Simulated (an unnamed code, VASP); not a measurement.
# Cu63Pt (Copper) in two plane-wave programs, part 2 of 2

Aim: how closely do two programs agree when they are given the same cell, functional and k mesh?  The structure shown is the end of the VASP relaxation below.

VASP 6.6.1 and the unnamed code.

So far: The starting structure; VASP: relaxation, PBEsol.

**3. The unnamed code: single point, PBEsol**

Level of this step: the unnamed code beside VASP: Kohn-Sham DFT, plane waves, PBEsol (unnamed code).

The unnamed code runs on its default PAW (the set named soft_2) files.

The same cell, functional, mesh and smearing now go to the unnamed code, which takes its cutoff from its data sets.

The input, input.yaml:

```yaml
crystal:
  lattice:
    - [0.0, 7.12616112, 7.12616112]
    - [7.12616112, 0.0, 7.12616112]
    - [7.12616112, 7.12616112, 0.0]
  atoms:
    - { symbol: Pt, position: [0.0, 0.0, 0.0] }
    - { symbol: Cu, position: [0.0, 0.0, 0.25397671] }
    - { symbol: Cu, position: [0.0, 0.0, 0.5] }
    - { symbol: Cu, position: [0.0, 0.0, 0.74602329] }
    - { symbol: Cu, position: [0.0, 0.25397671, 0.0] }
    - { symbol: Cu, position: [0.9999244, 0.25045089, 0.25045089] }
    - { symbol: Cu, position: [0.9999244, 0.25045089, 0.49917383] }
    - { symbol: Cu, position: [0.0, 0.25397671, 0.74602329] }
    - { symbol: Cu, position: [0.0, 0.5, 0.0] }
    - { symbol: Cu, position: [0.9999244, 0.49917383, 0.25045089] }
    - { symbol: Cu, position: [0.0, 0.5, 0.5] }
    - { symbol: Cu, position: [7.56e-05, 0.50082617, 0.74954911] }
    - { symbol: Cu, position: [0.0, 0.74602329, 0.0] }
    - { symbol: Cu, position: [0.0, 0.74602329, 0.25397671] }
    - { symbol: Cu, position: [7.56e-05, 0.74954911, 0.50082617] }
    - { symbol: Cu, position: [7.56e-05, 0.74954911, 0.74954911] }
    - { symbol: Cu, position: [0.25397671, 0.0, 0.0] }
    - { symbol: Cu, position: [0.25045089, 0.9999244, 0.25045089] }
    - { symbol: Cu, position: [0.25045089, 0.9999244, 0.49917383] }
    - { symbol: Cu, position: [0.25397671, 0.0, 0.74602329] }
    - { symbol: Cu, position: [0.25045089, 0.25045089, 0.9999244] }
    - { symbol: Cu, position: [0.25, 0.25, 0.25] }
    - { symbol: Cu, position: [0.25045089, 0.25045089, 0.49917383] }
    - { symbol: Cu, position: [0.25054639, 0.25054639, 0.74945361] }
    - { symbol: Cu, position: [0.25045089, 0.49917383, 0.9999244] }
    - { symbol: Cu, position: [0.25045089, 0.49917383, 0.25045089] }
    - { symbol: Cu, position: [0.25012277, 0.5, 0.5] }
    - { symbol: Cu, position: [0.25012277, 0.5, 0.74987723] }
    - { symbol: Cu, position: [0.25397671, 0.74602329, 0.0] }
    - { symbol: Cu, position: [0.25054639, 0.74945361, 0.25054639] }
    - { symbol: Cu, position: [0.25012277, 0.74987723, 0.5] }
    - { symbol: Cu, position: [0.25054639, 0.74945361, 0.74945361] }
    - { symbol: Cu, position: [0.5, 0.0, 0.0] }
    - { symbol: Cu, position: [0.49917383, 0.9999244, 0.25045089] }
    - { symbol: Cu, position: [0.5, 0.0, 0.5] }
    - { symbol: Cu, position: [0.50082617, 7.56e-05, 0.74954911] }
    - { symbol: Cu, position: [0.49917383, 0.25045089, 0.9999244] }
    - { symbol: Cu, position: [0.49917383, 0.25045089, 0.25045089] }
    - { symbol: Cu, position: [0.5, 0.25012277, 0.5] }
    - { symbol: Cu, position: [0.5, 0.25012277, 0.74987723] }
    - { symbol: Cu, position: [0.5, 0.5, 0.0] }
    - { symbol: Cu, position: [0.5, 0.5, 0.25012277] }
    - { symbol: Cu, position: [0.5, 0.5, 0.5] }
    - { symbol: Cu, position: [0.5, 0.5, 0.74987723] }
    - { symbol: Cu, position: [0.50082617, 0.74954911, 7.56e-05] }
    - { symbol: Cu, position: [0.5, 0.74987723, 0.25012277] }
    - { symbol: Cu, position: [0.5, 0.74987723, 0.5] }
    - { symbol: Cu, position: [0.50082617, 0.74954911, 0.74954911] }
    - { symbol: Cu, position: [0.74602329, 0.0, 0.0] }
    - { symbol: Cu, position: [0.74602329, 0.0, 0.25397671] }
    - { symbol: Cu, position: [0.74954911, 7.56e-05, 0.50082617] }
    - { symbol: Cu, position: [0.74954911, 7.56e-05, 0.74954911] }
    - { symbol: Cu, position: [0.74602329, 0.25397671, 0.0] }
    - { symbol: Cu, position: [0.74945361, 0.25054639, 0.25054639] }
    - { symbol: Cu, position: [0.74987723, 0.25012277, 0.5] }
    - { symbol: Cu, position: [0.74945361, 0.25054639, 0.74945361] }
    - { symbol: Cu, position: [0.74954911, 0.50082617, 7.56e-05] }
    - { symbol: Cu, position: [0.74987723, 0.5, 0.25012277] }
    - { symbol: Cu, position: [0.74987723, 0.5, 0.5] }
    - { symbol: Cu, position: [0.74954911, 0.50082617, 0.74954911] }
    - { symbol: Cu, position: [0.74954911, 0.74954911, 7.56e-05] }
    - { symbol: Cu, position: [0.74945361, 0.74945361, 0.25054639] }
    - { symbol: Cu, position: [0.74954911, 0.74954911, 0.50082617] }
    - { symbol: Cu, position: [0.75, 0.75, 0.75] }
hamiltonian:
  xc: pbesol
  pseudopotentials: { kind: paw }
kpoints:
  mp_grid: { grid: [4, 4, 4] }
scf:
  occupations: { method: methfessel_paxton, width: 0.2 }
  n_extra_bands: 20
output:
  forces: true
  eigenvalues: true
```

Launch:

```sh
$ dft run input.yaml --threads 8 --pin off --max-ram 36864MiB --backend cpu --events-out ev --progress --plain --runs-dir out
```

Numbers of over 12 decimals in the logs are rounded to 6 here.

What it wrote:

```text
scf.n_extra_bands = 20 over 608 filled bands (N_el = 1215.0): the run solves 628 bands
Engine: dft, aarch64-unknown-linux-gnu
Pseudopotentials: kind: paw
Pseudopotential: Pt, paw, valence charge 18, recommended cutoff 420 eV (normal), Pt.paw
Pseudopotential: Cu, paw, valence charge 19, recommended cutoff 420 eV (normal), Cu.paw
Functional definition: PBEsol
  exchange = pbesol_x
  correlation = pbesol_c
Crystal: 64 atoms, lattice volume = 723.764 Å³
Basis set: ecut = 420 eV, 14163 PW (Γ), exchange–correlation on 144×144×144 points (8 copies of the dense FFT grid, shifted against one another)
Bands: 628, of which v1, the nominal top of the filled ones, is band 608 counted from 1 (607 counted from 0)
Symmetry: 48 space group operations
Space group: Fm-3m (ITA 225), of the structure as read, at distance tolerance 9.0e-5 Å
k-points: 8 of 64
Non-local potential: Pt, projectors of the file, l = 0: 3, l = 1: 2, l = 2: 2, l = 3: 1
Non-local potential: Cu, projectors of the file, l = 0: 3, l = 1: 2, l = 2: 3, l = 3: 1
PAW form: soft (Blöchl's): semilocal exchange-correlation on the pseudo side does not see the compensation charge
PAW frozen core: Pt, regenerated for the run's functional, and the local potential with it (the file was generated under x = pbe(κ = 0.804, μ = 0.219515), c = pbe(β = 0.066725))
PAW frozen core: Cu, regenerated for the run's functional, and the local potential with it (the file was generated under x = pbe(κ = 0.804, μ = 0.219515), c = pbe(β = 0.066725))
PAW one-centre angular grid: Pt, 590 points (default); XC on 64 Gauss nodes
PAW one-centre angular grid: Cu, 590 points (default); XC on 64 Gauss nodes
Initial density: superposition of atomic densities (neutral atoms: chi_scale 0, normalization atom), corrected by the library's trained network
Initial wavefunctions: pseudopotential atomic-orbital guess
Functional: x = pbesol(κ = 0.804, μ = 0.123457), c = pbesol(β = 0.046)
SCF iter   1: F=—  HF=-427477.340640 eV  |F-HF|=—  |Δ(HF+E_count)|=         —  Δρ=2.04e-2  dr2=1.71e0  ethr=1.77e-3  ⟨swp⟩=3.5  Hψ=14325  notcnv=0
preconditioner: auto → Kerker (q_TF=auto, 2.974 Å⁻¹)  [metal: Δε(μ)=0.027 eV  Ē_g=4.341 eV  σ=0.200 eV  W_gap=0.11  n_scr=330 (ndim 8)  ℏωp=36.6 eV  f_vac=0.000  D(μ)=20.34/eV (n_scr^D=136)]
SCF iter   2: F=—  HF=-427477.024715 eV  |F-HF|=—  |Δ(HF+E_count)|=   3.16e-1  S|Δr|=    0.00e0  Δρ=2.70e-3  dr2=9.81e-2  ethr=1.41e-4  ⟨swp⟩=2.0  Hψ=9296  notcnv=0  defer=31
SCF iter   3: F=—  HF=-427476.980493 eV  |F-HF|=—  |Δ(HF+E_count)|=   4.42e-2  S|Δr|=    0.00e0  Δρ=2.39e-3  dr2=6.68e-2  ethr=8.07e-6  ⟨swp⟩=2.0  Hψ=8000  notcnv=0  defer=31
SCF iter   4: F=—  HF=-427476.969347 eV  |F-HF|=—  |Δ(HF+E_count)|=   1.11e-2  S|Δr|=    0.00e0  Δρ=5.45e-4  dr2=1.26e-2  ethr=5.50e-6  ⟨swp⟩=2.0  Hψ=7584  notcnv=0  defer=31
SCF iter   5: F=—  HF=-427476.969222 eV  |F-HF|=—  |Δ(HF+E_count)|=   1.25e-4  S|Δr|=    0.00e0  Δρ=5.79e-4  dr2=2.38e-3  ethr=1.04e-6  ⟨swp⟩=2.0  Hψ=7577  notcnv=0  defer=31
SCF iter   6: F=—  HF=-427476.968783 eV  |F-HF|=—  |Δ(HF+E_count)|=   4.39e-4  S|Δr|=    0.00e0  Δρ=3.20e-4  dr2=1.30e-3  ethr=1.96e-7  ⟨swp⟩=2.0  Hψ=9054  notcnv=0  defer=31
SCF iter   7: F=—  HF=-427476.968660 eV  |F-HF|=—  |Δ(HF+E_count)|=   1.23e-4  S|Δr|=    0.00e0  Δρ=1.15e-4  dr2=2.47e-4  ethr=1.07e-7  ⟨swp⟩=2.0  Hψ=5465  notcnv=0  defer=31
SCF iter   8: F=—  HF=-427476.968648 eV  |F-HF|=—  |Δ(HF+E_count)|=   1.20e-5  S|Δr|=    0.00e0  Δρ=8.24e-5  dr2=3.38e-5  ethr=2.03e-8  ⟨swp⟩=2.0  Hψ=7024  notcnv=0  defer=31
SCF iter   9: F=—  HF=-427476.967876 eV  |F-HF|=—  |Δ(HF+E_count)|=   7.72e-4  S|Δr|=    0.00e0  Δρ=9.64e-6  dr2=1.01e-6  ethr=2.78e-9  ⟨swp⟩=2.0  Hψ=9811  notcnv=0  defer=31
SCF iter  10: F=—  HF=-427476.967876 eV  |F-HF|=—  |Δ(HF+E_count)|=   5.99e-8  S|Δr|=    0.00e0  Δρ=3.33e-6  dr2=1.15e-7  ethr=8.33e-11  ⟨swp⟩=2.0  Hψ=7834  notcnv=0  defer=31
SCF iter  11: F=-427476.967876 eV  HF=-427476.967876 eV  |F-HF|=9.71e-8  |Δ(HF+E_count)|=   2.91e-9  S|Δr|=    0.00e0  Δρ=3.60e-6  dr2=7.22e-8  ethr=8.23e-12  ⟨swp⟩=6.6  Hψ=17594  notcnv=0
SCF 1 converged in 11 iterations: F = -427476.967876 eV  dr2 = 7.22e-8
  greatest PAW one-centre occupation: 1.000 electrons in one spin orbital (limit 2), on the Cu atom at site 42 (counted from 0), in its partial waves of l = 0
SCF converged after 11 iterations
Stability not checked: this state was not tested for a lower state beside it, because cold or Methfessel-Paxton smearing, or corrected tetrahedra, fill the levels in a way that the test cannot read (fill_not_monotonic; see scf.lower_state_search)
Free energy (F): -427476.967876 eV
Harris-Foulkes:  -427476.967876 eV  (|F-HF|=9.71e-8)
Internal energy: -427476.988667 eV  (E = F + TS)
E sigma→0 (E₀):  -427476.973074 eV
Entropy (-TS):   0.020791 eV (0.325 meV/atom)
Fermi energy:    17.738828 eV
--- Per-component energies (eV) ---
  E_band       = -21716.543799
  E_kinetic    = 19586.647357
  E_local      = -251312.281658  (includes V_loc(G=0)·N_el)
  E_nonlocal   = 24841.527443
  E_hartree    = 110659.566645
  E_xc         = -5896.983431
  E_vxc        = -7609.236180  (∫ρ·V_xc dr)
  E_paw        = -111742.015082  (= ΣΔE_a)
  E_vpaw       = -28542.350082  (= ΣTr[D̂ρ^β])
  E_aug_tail   = 0.014068  (compensation charges beyond the density's cutoff)
  E_ewald      = -213626.741729
  E_core_change = 13.277719  (= ΣΔE_core)
  E_smearing   = 0.020791  (= −TS)
  E_closure    = 0.000000  (closes the sum)
  Σ components = -427476.967876   (vs F -427476.967876, Δ=0.00e0)
--- Forces (eV/Å), atoms counted from 1 ---
  atom   1  Pt    -0.00000000     0.00000000     0.00000000
  atom   2  Cu     0.00800222     0.00800222     0.00000000
  atom   3  Cu    -0.00000000    -0.00000000    -0.00000000
  atom   4  Cu    -0.00800222    -0.00800222    -0.00000000
  atom   5  Cu     0.00800222     0.00000000     0.00800222
  atom   6  Cu    -0.00449387     0.00088919     0.00088919
  atom   7  Cu    -0.00088919     0.00449387     0.00088919
  atom   8  Cu     0.00000000    -0.00800222     0.00800222
  atom   9  Cu    -0.00000000     0.00000000     0.00000000
  atom  10  Cu    -0.00088919     0.00088919     0.00449387
  atom  11  Cu    -0.00000000    -0.00000000    -0.00000000
  atom  12  Cu     0.00088919    -0.00088919    -0.00449387
  atom  13  Cu    -0.00800222     0.00000000    -0.00800222
  atom  14  Cu    -0.00000000     0.00800222    -0.00800222
  atom  15  Cu     0.00088919    -0.00449387    -0.00088919
  atom  16  Cu     0.00449387    -0.00088919    -0.00088919
  atom  17  Cu    -0.00000000     0.00800222     0.00800222
  atom  18  Cu     0.00088919    -0.00449387     0.00088919
  atom  19  Cu     0.00449387    -0.00088919     0.00088919
  atom  20  Cu    -0.00800222    -0.00000000     0.00800222
  atom  21  Cu     0.00088919     0.00088919    -0.00449387
  atom  22  Cu     0.00000000     0.00000000    -0.00000000
  atom  23  Cu    -0.00088919    -0.00088919    -0.00449387
  atom  24  Cu    -0.00000000     0.00000000    -0.00426689
[...]
atom  57  Cu    -0.00449387    -0.00088919     0.00088919
  atom  58  Cu     0.00443291    -0.00000000    -0.00443291
  atom  59  Cu     0.00000000    -0.00443291    -0.00443291
  atom  60  Cu     0.00088919     0.00449387     0.00088919
  atom  61  Cu    -0.00088919    -0.00088919     0.00449387
  atom  62  Cu    -0.00000000     0.00000000     0.00426689
  atom  63  Cu     0.00088919     0.00088919     0.00449387
  atom  64  Cu     0.00000000     0.00000000    -0.00000000
  max |Σ_I F_I| component: 8.67e-18 eV/Å
--- Band table (eV; the first three rows and the last of 8) ---
  k-point 0: bands = [... 604 lower, 17.6318, 17.6318, 17.6318, 18.6986, 18.6986, 18.6986, 18.7144, 18.7186, ... 16 higher]
  k-point 1: bands = [... 604 lower, 17.6064, 17.6325, 17.6325, 17.9872, 18.0159, 18.0603, 18.0603, 18.1289, ... 16 higher]
  k-point 2: bands = [... 604 lower, 17.6716, 17.6720, 17.6720, 17.6798, 17.8106, 17.8106, 17.8507, 17.8915, ... 16 higher]
  k-point 7: bands = [... 604 lower, 17.0945, 17.1553, 17.1553, 17.1804, 18.5115, 18.5165, 18.5248, 18.5248, ... 16 higher]
```

It took 98 s on 8 threads of Arm Neoverse V1, shared host; peak memory 14 GiB.

**4. Differences**

Known differences besides the PAW data sets themselves: the data sets hold 1215 valence electrons in the unnamed code (default PAW (the set named soft_2) files) and 703 in VASP; the cutoff is 420 eV in the unnamed code and 300 eV in VASP (PREC = Normal, projectors in real space); the unnamed code makes its cores anew for this functional, VASP keeps those of its PBE data sets; VASP leaves aspherical gradient terms in its spheres out (LASPH is not set), the unnamed code keeps them. Total energies have different zeros and are not compared.

At this near-relaxed geometry the largest component of a force difference is 7 meV/Å.

**5. Results**

- r.m.s. force difference (single point, PBEsol): 2.5 meV/Å

What this shows: The r.m.s. force difference is 2.5 meV/Å (single point, PBEsol), within the 12 meV/Å picked in this series as the mark of a large difference. How closely two codes agree says nothing of how well the functional describes the real material.

[Lines on the potential files, build, host, timing and source positions are cut from VASP's logs without a mark.]

[Logs are printed without paths, hosts, clocks, repeated set-up lines and the standing remarks that a program may print on its own settings, such as how far it seeks lower states.]

[Hosts, paths, dates, database ids (printed as entryN), source tags and the programs' standing remarks are cut or masked in the printed files.]
